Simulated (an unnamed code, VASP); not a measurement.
**Cross-check of Re (Rhenium) between VASP and the unnamed code**

Aim: how closely do two programs agree when they are given the same cell, functional and k mesh? The cell is taken from a series of runs on this material, whose earlier steps may have relaxed, scaled, displaced or heated it; both programs get it as it stands.

Method: plane waves, with VASP 6.6.1 beside it; PBEsol, in the unnamed code.

## 1. Set-up

Symmetry: P6_3/mmc, No. 194, hexagonal system. The conventional cell has a = 2.758 Å, b = 2.758 Å, c = 4.397 Å, α = 90.00°, β = 90.00°, γ = 120.00°. Re has 12 Re at 2.71 to 2.76 Å nearest.

## 2. The unnamed code: zone-centre phonons, PBEsol

The unnamed code runs on its PAW soft_1 files.

Second derivatives magnify differences that forces hide, and they need a tight electronic threshold.

input.yaml reads:

```yaml
crystal:
  lattice:
    - [2.7579615623, 0.0, 0.0]
    - [-1.3789807811, 2.3884647757, 0.0]
    - [0.0, 0.0, 4.396942362]
  atoms:
    - { symbol: Re, position: [0.3333333304, 0.6666666696, 0.25] }
    - { symbol: Re, position: [0.6666666696, 0.3333333304, 0.75] }
kpoints:
  mp_grid: { grid: [18, 18, 12] }
hamiltonian:
  xc: pbesol
  pseudopotentials: { kind: paw, paw: { folder: soft_1 }, xc_functional: pbe }
scf:
  occupations: { method: methfessel_paxton, width: 0.2 }
output:
  eigenvalues: true
phonons:
  method: dfpt
```

The run is started by

```bash
dft run input.yaml --threads 4 --pin off --max-ram 10240MiB --backend cpu --events-out ev --progress --plain --runs-dir out
```

Numbers of over 12 decimals in the logs are rounded to 6 here.

Output:

```text
zone centre: on kpoints.mp_grid the ground state, and the responses unless they are solved on pairs of k-points, stand on 637 of the mesh's 3888 k-points, reduced under 4 symmetry operations, with k and −k counted as one. Each operation leaves every solved displacement unchanged or reverses it
Engine: dft, x86_64-unknown-linux-gnu
Pseudopotentials: kind: paw
Pseudopotential: Re, paw, valence charge 15, recommended cutoff 420 eV (normal), soft_1/Re.paw
Functional definition: PBEsol
  exchange = pbesol_x
  correlation = pbesol_c
Crystal: 2 atoms, lattice volume = 28.964 Å³
Basis set: ecut = 420 eV, 573 PW (Γ), exchange–correlation on 40×40×60 points (8 copies of the dense FFT grid, shifted against one another)
Bands: 19, of which v1, the nominal top of the filled ones, is band 15 counted from 1 (14 counted from 0)
Symmetry: 24 space group operations
k-points: 637 of 3888 (irreducible under 4 space group operations, time reversal used)
Non-local potential: Re, projectors of the file, l = 0: 3, l = 1: 2, l = 2: 2, l = 3: 1
PAW form: soft (Blöchl's): semilocal exchange-correlation on the pseudo side does not see the compensation charge
PAW frozen core: Re, regenerated for the run's functional, and the local potential with it (the file was generated under x = pbe(κ = 0.804, μ = 0.219515), c = pbe(β = 0.066725))
PAW one-centre angular grid: Re, 590 points (default); XC on 64 Gauss nodes
Initial density: superposition of atomic densities (chi_scale 0.1, normalization cell)
Initial wavefunctions: pseudopotential atomic-orbital guess
Functional: x = pbesol(κ = 0.804, μ = 0.123457), c = pbesol(β = 0.046)
SCF iter   1: F=—  HF=-21477.161138 eV  |F-HF|=—  |Δ(HF+E_count)|=         —  Δρ=6.23e-2  dr2=1.04e0  ethr=3.10e-3  ⟨swp⟩=4.7  Hψ=47975  notcnv=0
preconditioner: auto → none  [metal: Δε(μ)=0.005 eV  Ē_g=6.521 eV  σ=0.200 eV  W_gap=0.02  n_scr=8 (ndim 8)  ℏωp=25.8 eV  f_vac=0.000  D(μ)=1.67/eV (n_scr^D=22)  sad-step TF]
SCF iter   2: F=—  HF=-21476.879963 eV  |F-HF|=—  |Δ(HF+E_count)|=   2.81e-1  S|Δr|=    0.00e0  Δρ=3.64e-2  dr2=3.41e-1  ethr=3.10e-3  ⟨swp⟩=2.0  Hψ=19446  notcnv=0  defer=6
SCF iter   3: F=—  HF=-21476.748036 eV  |F-HF|=—  |Δ(HF+E_count)|=   1.32e-1  S|Δr|=    0.00e0  Δρ=1.77e-3  dr2=3.35e-4  ethr=1.14e-3  ⟨swp⟩=3.0  Hψ=23506  notcnv=0  defer=6
SCF iter   4: F=—  HF=-21476.748348 eV  |F-HF|=—  |Δ(HF+E_count)|=   3.13e-4  S|Δr|=    0.00e0  Δρ=1.80e-4  dr2=1.04e-5  ethr=1.12e-6  ⟨swp⟩=2.1  Hψ=17383  notcnv=0  defer=6
SCF iter   5: F=—  HF=-21476.748344 eV  |F-HF|=—  |Δ(HF+E_count)|=   4.29e-6  S|Δr|=    0.00e0  Δρ=2.90e-5  dr2=1.66e-7  ethr=3.47e-8  ⟨swp⟩=2.0  Hψ=16433  notcnv=0  defer=6
SCF iter   6: F=—  HF=-21476.748344 eV  |F-HF|=—  |Δ(HF+E_count)|=   2.50e-7  S|Δr|=    0.00e0  Δρ=6.87e-6  dr2=1.07e-8  ethr=5.54e-10  ⟨swp⟩=2.6  Hψ=22722  notcnv=0  defer=6
SCF iter   7: F=—  HF=-21476.748344 eV  |F-HF|=—  |Δ(HF+E_count)|=   2.65e-9  S|Δr|=    0.00e0  Δρ=1.27e-6  dr2=3.06e-10  ethr=3.57e-11  ⟨swp⟩=2.7  Hψ=20928  notcnv=0  defer=6
SCF iter   8: F=-21476.748344 eV  HF=-21476.748344 eV  |F-HF|=1.46e-11  |Δ(HF+E_count)|=  9.09e-11  S|Δr|=    0.00e0  Δρ=1.09e-7  dr2=1.37e-12  ethr=1.00e-12  ⟨swp⟩=6.0  Hψ=52461  notcnv=0
SCF 1 converged in 8 iterations: F = -21476.748344 eV  dr2 = 1.37e-12
  greatest PAW one-centre occupation: 0.999 electrons in one spin orbital (limit 2), on the Re atom at site 1 (counted from 0), in its partial waves of l = 0
DFPT response loops at Γ: preconditioner auto → Kerker (q_TF=auto, 2.744 Å⁻¹) (partly filled bands, converged f_vac=0.000); β = 1.00, the filter's whole step (`scf.mixing.beta` (0.50) is not read by the response loops under this deck's `scf.mixing.preconditioner`; to damp them name `kerker` or `kerker_dos`, under which they read `scf.mixing.beta`, and type it under 1.00, their step now; both keys bind the ground state too); Broyden in place of MSR1
SCF converged after 8 iterations
Stability not checked: this state was not tested for a lower state beside it, because cold or Methfessel-Paxton smearing, or corrected tetrahedra, fill the levels in a way that the test cannot read (fill_not_monotonic; see scf.lower_state_search)
Free energy (F): -21476.748344 eV
Harris-Foulkes:  -21476.748344 eV  (|F-HF|=1.46e-11)
Internal energy: -21476.748825 eV  (E = F + TS)
E sigma→0 (E₀):  -21476.748464 eV
Entropy (-TS):   0.000482 eV (0.241 meV/atom)
Fermi energy:    24.274703 eV
--- Per-component energies (eV) ---
  E_band       = -133.839477
  E_kinetic    = 1048.319227
  E_local      = -1522.589347  (includes V_loc(G=0)·N_el)
  E_nonlocal   = 165.271967
  E_hartree    = 532.003946
  E_xc         = -709.380063
  E_vxc        = -581.188934  (∫ρ·V_xc dr)
  E_paw        = -17152.219932  (= ΣΔE_a)
  E_vpaw       = -307.660423  (= ΣTr[D̂ρ^β])
  E_aug_tail   = 0.000106  (compensation charges beyond the density's cutoff)
  E_ewald      = -3838.621381
  E_core_change = 0.466653  (= ΣΔE_core)
  E_smearing   = 0.000482  (= −TS)
  E_closure    = 0.000000  (closes the sum)
  Σ components = -21476.748344   (vs F -21476.748344, Δ=0.00e0)
--- Band table (eV; the first three rows and the last of 637) ---
  k-point 0: bands = [... 11 lower, 22.6529, 22.8437, 23.5542, 23.5542, 24.3747, 24.3747, 25.1080, 27.7477]
  k-point 1: bands = [... 11 lower, 22.6001, 22.7884, 23.4940, 23.4940, 24.5097, 24.5097, 24.8513, 27.7655]
  k-point 2: bands = [... 11 lower, 22.4902, 22.6334, 23.3318, 23.3318, 24.2026, 24.8614, 24.8614, 27.7927]
  k-point 636: bands = [... 11 lower, 20.9708, 22.1136, 22.1136, 24.1155, 24.1155, 28.3892, 28.3892, 30.7289]
--- Phonons (Γ-DFPT): 2 representative perturbations + reference, on 637 of 3888 k-points (Σ response iterations 5) ---
  k mesh reduced under 4 symmetry operations, with k and −k counted as one. Each operation leaves every solved displacement unchanged or reverses it
  ASR residual: 1.048e-4 → 0.000e0 eV/Å²; symmetrization residual: 7.083e-10 eV/Å²
  ASR residual per site (eV/Å²): 1.05e-4 1.05e-4
  Γ frequencies (cm⁻¹): 0.00 0.00 0.00 109.57 118.54 118.54
  non-analytic LO–TO correction: not included (Born effective charges unavailable; polar crystals: no LO–TO splitting at Γ)
```

Elapsed: 62 s, on 4 threads of Intel Xeon at 2.50GHz (Skylake/Cascade Lake), shared host; peak memory 1.2 GiB.

## 3. VASP: zone-centre phonons, PBEsol

The same cell, functional, mesh and smearing now go to VASP, with its own data sets.

Lines of VASP's logs that name or quote its potential files are left out.

INCAR reads:

```
SYSTEM = Re
PREC = Accurate
ENCUT = 600
EDIFF = 1E-08
NELM = 120
ISMEAR = 1
SIGMA = 0.2
LREAL = .FALSE.
ALGO = Normal
GGA = PS
NBANDS = 13
LASPH = .TRUE.
LORBIT = 11
LWAVE = .FALSE.
LCHARG = .FALSE.
ISIF = 2
IBRION = 8
GGA_COMPAT = .FALSE.
KPAR = 2
```

POSCAR reads:

```
Re
1.0
    2.7579615623      0.0000000000      0.0000000000
   -1.3789807811      2.3884647757      0.0000000000
    0.0000000000      0.0000000000      4.3969423620
Re
2
Direct
    0.3333333421      0.6666666755      0.2500000000
    0.6666666755      0.3333333421      0.7500000000
```

KPOINTS reads:

```
Automatic mesh
0
Gamma
18 18 12
0 0 0
```

Potentials, in the order of the species: Re (PBE family, release 64).

The run is started by

```bash
mpirun -np 2 vasp_std
```

Output:

```text
[banner, memory and clock lines left out]
running    2 mpi-ranks, on    1 nodes
 distrk:  each k-point on    1 cores,    2 groups
 distr:  one band on    1 cores,    1 groups

 POSCAR found type information on POSCAR Re
 POSCAR found :  1 types and       2 ions
|                                                                             |
|               ----> ADVICE to this user running VASP <----                  |
|                                                                             |
|     You enforced a specific xc type in the INCAR file but a different       |
|     [... a line on the potential file left out ...]
|     I HOPE YOU KNOW WHAT YOU ARE DOING!                                     |
|                                                                             |

 LDA part: xc-table for (Slater+PW92), standard interpolation
 POSCAR, INCAR and KPOINTS ok, starting setup
 FFT: planning ... GRIDC
 FFT: planning ... GRID_SOFT
 FFT: planning ... GRID
 WAVECAR not read
 entering main loop
       N       E                     dE             d eps       ncg     rms          rms(c)
DAV:   1     0.300833574304E+02    0.30083E+02   -0.73313E+03 12704   0.146E+03
DAV:   2    -0.253359250653E+02   -0.55419E+02   -0.46956E+02 11316   0.331E+02
DAV:   3    -0.281732683054E+02   -0.28373E+01   -0.25391E+01 11753   0.979E+01
DAV:   4    -0.282246170946E+02   -0.51349E-01   -0.50029E-01 10625   0.691E+00
DAV:   5    -0.282253626961E+02   -0.74560E-03   -0.74505E-03 11455   0.111E+00    0.458E+01
DAV:   6    -0.271141388843E+02    0.11112E+01   -0.93512E-01 11769   0.273E+01    0.191E+01
DAV:   7    -0.267453673687E+02    0.36877E+00   -0.64264E-01 11982   0.220E+01    0.494E-01
DAV:   8    -0.267336944133E+02    0.11673E-01   -0.74931E-03 11069   0.743E-01    0.143E-01
DAV:   9    -0.267326839572E+02    0.10105E-02   -0.51043E-04 12043   0.236E-01    0.442E-02
DAV:  10    -0.267326881450E+02   -0.41878E-05   -0.57075E-05 11180   0.987E-02    0.170E-02
DAV:  11    -0.267326888744E+02   -0.72938E-06   -0.79184E-07 12404   0.179E-02    0.184E-03
DAV:  12    -0.267326886540E+02    0.22037E-06   -0.22726E-08  7906   0.592E-03    0.739E-04
DAV:  13    -0.267326886598E+02   -0.57721E-08   -0.89139E-09  6804   0.200E-03
   1 F= -.26732689E+02 E0= -.26732792E+02  d E =0.309228E-03
 Linear response reoptimize wavefunctions to high precision
DAV:   1    -0.267326886440E+02    0.15757E-07   -0.16971E-08  9698   0.246E-03
DAV:   2    -0.267326886441E+02   -0.35016E-10   -0.21847E-10  6057   0.368E-04
 Linear response DOF=           2
 Linear response progress:
  Degree of freedom:   1/  2
       N       E                     dE             d eps       ncg     rms          rms(c)
RMM:   1    -0.741985996189E-01   -0.74199E-01   -0.63553E+00 29914   0.162E+02
RMM:   2    -0.142771218245E+00   -0.68573E-01   -0.68028E-02 66296   0.278E+00    0.134E-01
RMM:   3    -0.142556063066E+00    0.21516E-03   -0.19138E-03 66651   0.372E-01    0.908E-02
RMM:   4    -0.141785447648E+00    0.77062E-03   -0.10188E-03 68379   0.331E-01    0.225E-02
RMM:   5    -0.141829749223E+00   -0.44302E-04   -0.46151E-05 65336   0.757E-02    0.911E-03
RMM:   6    -0.141841927984E+00   -0.12179E-04   -0.82251E-06 68370   0.268E-02    0.451E-03
RMM:   7    -0.141845267339E+00   -0.33394E-05   -0.98023E-07 60616   0.106E-02    0.104E-03
RMM:   8    -0.141843855801E+00    0.14115E-05    0.40449E-08 71420   0.251E-03    0.393E-04
RMM:   9    -0.141842948546E+00    0.90726E-06   -0.77699E-08 67474   0.120E-03    0.763E-05
RMM:  10    -0.141842873379E+00    0.75168E-07   -0.11046E-07 73356   0.685E-04    0.212E-05
RMM:  11    -0.141842890411E+00   -0.17032E-07   -0.66445E-08 70610   0.651E-04    0.562E-06
RMM:  12    -0.141842885048E+00    0.53627E-08   -0.69267E-08 72151   0.637E-04    0.290E-06
 first order change of Fermi-energy  -0.16725E-04
 force on displaced ion       1 direction 1 :  -4.652  -0.000   0.000
 Linear response progress:
  Degree of freedom:   2/  2
       N       E                     dE             d eps       ncg     rms          rms(c)
RMM:   1    -0.109823110598E+00   -0.10982E+00   -0.69724E+00 10287   0.168E+02
RMM:   2    -0.184389001908E+00   -0.74566E-01   -0.58586E-02 21310   0.335E+00    0.209E-01
RMM:   3    -0.185553036470E+00   -0.11640E-02   -0.46055E-03 22235   0.671E-01    0.120E-01
RMM:   4    -0.185875167179E+00   -0.32213E-03   -0.10127E-03 24166   0.201E-01    0.533E-02
RMM:   5    -0.186028122345E+00   -0.15296E-03   -0.20553E-04 22412   0.151E-01    0.145E-02
RMM:   6    -0.186048969778E+00   -0.20847E-04    0.82219E-05 21446   0.429E-02    0.663E-03
RMM:   7    -0.186085854341E+00   -0.36885E-04    0.10283E-04 21327   0.284E-02    0.303E-03
RMM:   8    -0.186092239238E+00   -0.63849E-05    0.17708E-05 24042   0.962E-03    0.146E-03
RMM:   9    -0.186085910581E+00    0.63287E-05    0.74624E-06 20271   0.118E-02    0.250E-04
RMM:  10    -0.186087596070E+00   -0.16855E-05    0.30486E-06 23788   0.318E-03    0.226E-04
RMM:  11    -0.186088099633E+00   -0.50356E-06    0.17270E-07 22330   0.120E-03    0.158E-04
RMM:  12    -0.186087610305E+00    0.48933E-06    0.12870E-07 22683   0.983E-04    0.240E-05
RMM:  13    -0.186087812288E+00   -0.20198E-06   -0.47868E-07 24869   0.694E-04    0.597E-06
RMM:  14    -0.186087796823E+00    0.15465E-07   -0.11056E-07 24957   0.587E-04    0.553E-06
RMM:  15    -0.186087826296E+00   -0.29473E-07   -0.17515E-07 24223   0.581E-04    0.251E-06
RMM:  16    -0.186087820273E+00    0.60230E-08   -0.13414E-07 24086   0.585E-04    0.103E-06
RMM:  17    -0.186087821172E+00   -0.89901E-09   -0.11606E-07 25604   0.581E-04    0.656E-07
RMM:  18    -0.186087819859E+00    0.13127E-08   -0.12232E-07 24501   0.584E-04    0.143E-07
RMM:  19    -0.186087819864E+00   -0.47831E-11   -0.73256E-08 24582   0.583E-04    0.885E-08
 first order change of Fermi-energy   0.91411E-04
 force on displaced ion       1 direction 3 :   0.000   0.000  -3.770
 Linear response finished
```

OUTCAR, selected parts (step 3):

```text
ion  position               nearest neighbor table
   1  0.333  0.667  0.250-   2 2.71   2 2.71   2 2.71   2 2.71   2 2.71   2 2.71
   2  0.667  0.333  0.750-   1 2.71   1 2.71   1 2.71   1 2.71   1 2.71   1 2.71

  LATTYP: Found a hexagonal cell.
 ALAT       =     2.7579615623
 C/A-ratio  =     1.5942725316

 Subroutine GETGRP returns: Found 24 space group operations
 (whereof 12 operations were pure point group operations)

The static configuration has the point symmetry D_3d.
 The point group associated with its full space group is D_6h.

 Found    259 irreducible k-points:

   k-points           NKPTS =    259   k-points in BZ     NKDIM =    259   number of bands    NBANDS=     13

   dimension x,y,z NGX =    24 NGY =   24 NGZ =   36
   dimension x,y,z NGXF=    48 NGYF=   48 NGZF=   72

   ENCUT  =  600.0 eV  44.10 Ry    6.64 a.u.   5.51  5.51  8.78*2*pi/ulx,y,z

   NELECT =      14.0000    total number of electrons

 k-points in reciprocal lattice and weights: Automatic mesh
   0.00000000  0.00000000  0.00000000       0.000
   0.05555556  0.00000000  0.00000000       0.002
   0.11111111  0.00000000  0.00000000       0.002
   0.16666667  0.00000000  0.00000000       0.002
   0.22222222  0.00000000  0.00000000       0.002
   0.27777778  0.00000000  0.00000000       0.002
   0.33333333  0.00000000  0.00000000       0.002
   0.38888889  0.00000000  0.00000000       0.002
   0.44444444  0.00000000  0.00000000       0.002
[...]
0.33333333  0.27777778  0.50000000       0.003
   0.33333333  0.33333333  0.50000000       0.001

 average (electrostatic) potential at core
       1 -38.7326       2 -38.7326

  Total        0.0384599      0.0384599      1.0882757      0.0000000     -0.0000000     -0.0000000
  in kB        2.1274600      2.1274600     60.1993325      0.0000000     -0.0000000     -0.0000000
  external PRESSURE =      21.4847508 kB  Pullay stress =       0.0000000 kB

  energy-cutoff  :      600.00
  volume of cell :       28.96
      direct lattice vectors                 reciprocal lattice vectors
     2.757961562  0.000000000  0.000000000     0.362586634  0.209339491  0.000000000
    -1.378980781  2.388464776  0.000000000     0.000000000  0.418678982  0.000000000
     0.000000000  0.000000000  4.396942362     0.000000000  0.000000000  0.227430773

 POSITION                                       TOTAL-FORCE (eV/Angst)
 -----------------------------------------------------------------------------------
      0.00000      1.59231      1.09924        -0.000000     -0.000000      0.000000
      1.37898      0.79615      3.29771         0.000000      0.000000      0.000000
 -----------------------------------------------------------------------------------
    total drift:                               -0.000000     -0.000001      0.000000

 Eigenvectors and eigenvalues of the dynamical matrix
 ----------------------------------------------------

   1 f  =    3.494639 THz    21.957465 2PiTHz  116.568613 cm-1    14.452659 meV
             X         Y         Z           dx          dy          dz
      0.000000  1.592310  1.099236    -0.182029   -0.683275    0.000000
      1.378981  0.796155  3.297707     0.182029    0.683275    0.000000

   2 f  =    3.494639 THz    21.957465 2PiTHz  116.568613 cm-1    14.452659 meV
             X         Y         Z           dx          dy          dz
      0.000000  1.592310  1.099236    -0.683275    0.182029   -0.000000
      1.378981  0.796155  3.297707     0.683275   -0.182029   -0.000000

   3 f  =    3.145673 THz    19.764846 2PiTHz  104.928357 cm-1    13.009452 meV
             X         Y         Z           dx          dy          dz
      0.000000  1.592310  1.099236     0.000000    0.000000    0.707107
      1.378981  0.796155  3.297707     0.000000    0.000000   -0.707107

   4 f  =    0.000000 THz     0.000000 2PiTHz    0.000001 cm-1     0.000000 meV
             X         Y         Z           dx          dy          dz
      0.000000  1.592310  1.099236     0.324863   -0.617612   -0.114101
      1.378981  0.796155  3.297707     0.324863   -0.617612   -0.114101

   5 f/i=    0.000000 THz     0.000000 2PiTHz    0.000000 cm-1     0.000000 meV
             X         Y         Z           dx          dy          dz
      0.000000  1.592310  1.099236     0.626765    0.310538    0.103597
      1.378981  0.796155  3.297707     0.626765    0.310538    0.103597

   6 f/i=    0.000000 THz     0.000000 2PiTHz    0.000002 cm-1     0.000000 meV
             X         Y         Z           dx          dy          dz
      0.000000  1.592310  1.099236    -0.040376   -0.148732    0.690108
      1.378981  0.796155  3.297707    -0.040376   -0.148732    0.690108

 ELASTIC MODULI CONTR FROM IONIC RELAXATION (kBar)
 Direction    XX          YY          ZZ          XY          YZ          ZX
 --------------------------------------------------------------------------------
 XX        -183.0196    183.0196     -0.0000     -0.0000      0.0000      0.0000
 YY         183.0196   -183.0196      0.0000     -0.0000      0.0000     -0.0000
 ZZ          -0.0000      0.0000     -0.0000      0.0000      0.0000      0.0000
 XY          -0.0000     -0.0000      0.0000   -183.0196      0.0000     -0.0000
 YZ           0.0000      0.0000      0.0000      0.0000      0.0000      0.0000
 ZX           0.0000     -0.0000      0.0000     -0.0000      0.0000     -0.0000
 --------------------------------------------------------------------------------
```

The data set Re keeps the semicore shell frozen, which is cheaper and a little less accurate.

## 4. Comparison

Known differences besides the potentials themselves: the data sets hold 30 valence electrons in the unnamed code (on its PAW soft_1 files) and 14 in VASP; the cutoff is 420 eV in the unnamed code and 600 eV in VASP; the unnamed code makes its cores anew for this functional, VASP keeps those of its PBE data sets. Total energies have different zeros and are not compared.

The two programs side by side:

```tsv
quantity	unnamed code	VASP	difference
optical mode 1 (cm⁻¹)	109.6	104.9	+4.42 %
optical mode 2 to 3 (cm⁻¹)	118.5	116.6	+1.69 %
```

Modes are paired by rising frequency, not by their patterns, so a pair may set unlike modes beside each other; they are those without the splitting of longitudinal modes.

## 5. What came out

| Item | Value |
| --- | --- |
| r.m.s. difference of the optical zone-centre modes, each program's sorted by frequency (zone-centre phonons, PBEsol) | 3.1 cm⁻¹ |
| difference in optical mode 1 (zone-centre phonons, PBEsol) | +4.4 % |

In words: The r.m.s. difference of the optical zone-centre modes, each program's sorted by frequency is 3.1 cm⁻¹ (zone-centre phonons, PBEsol). The data sets hold unlike numbers of valence electrons (30 in the unnamed code and 14 in VASP), so part of the differences may come from the potentials. Among the rows given in per cent, the largest difference of the zone-centre phonons, PBEsol pair is in optical mode 1, +4.4 %. How closely two codes agree says nothing of how well the functional describes the real material.

[Lines on the potential files, build, host, timing and source positions are cut from VASP's logs without a mark.]

[Logs are printed without paths, hosts, clocks, repeated set-up lines and the standing remarks that a program may print on its own settings, such as how far it seeks lower states.]

[Hosts, paths, dates, database ids (printed as entryN), source tags and the programs' standing remarks are cut or masked in the printed files.]

[VASP runs that did not converge can be left out without a line of their own.]
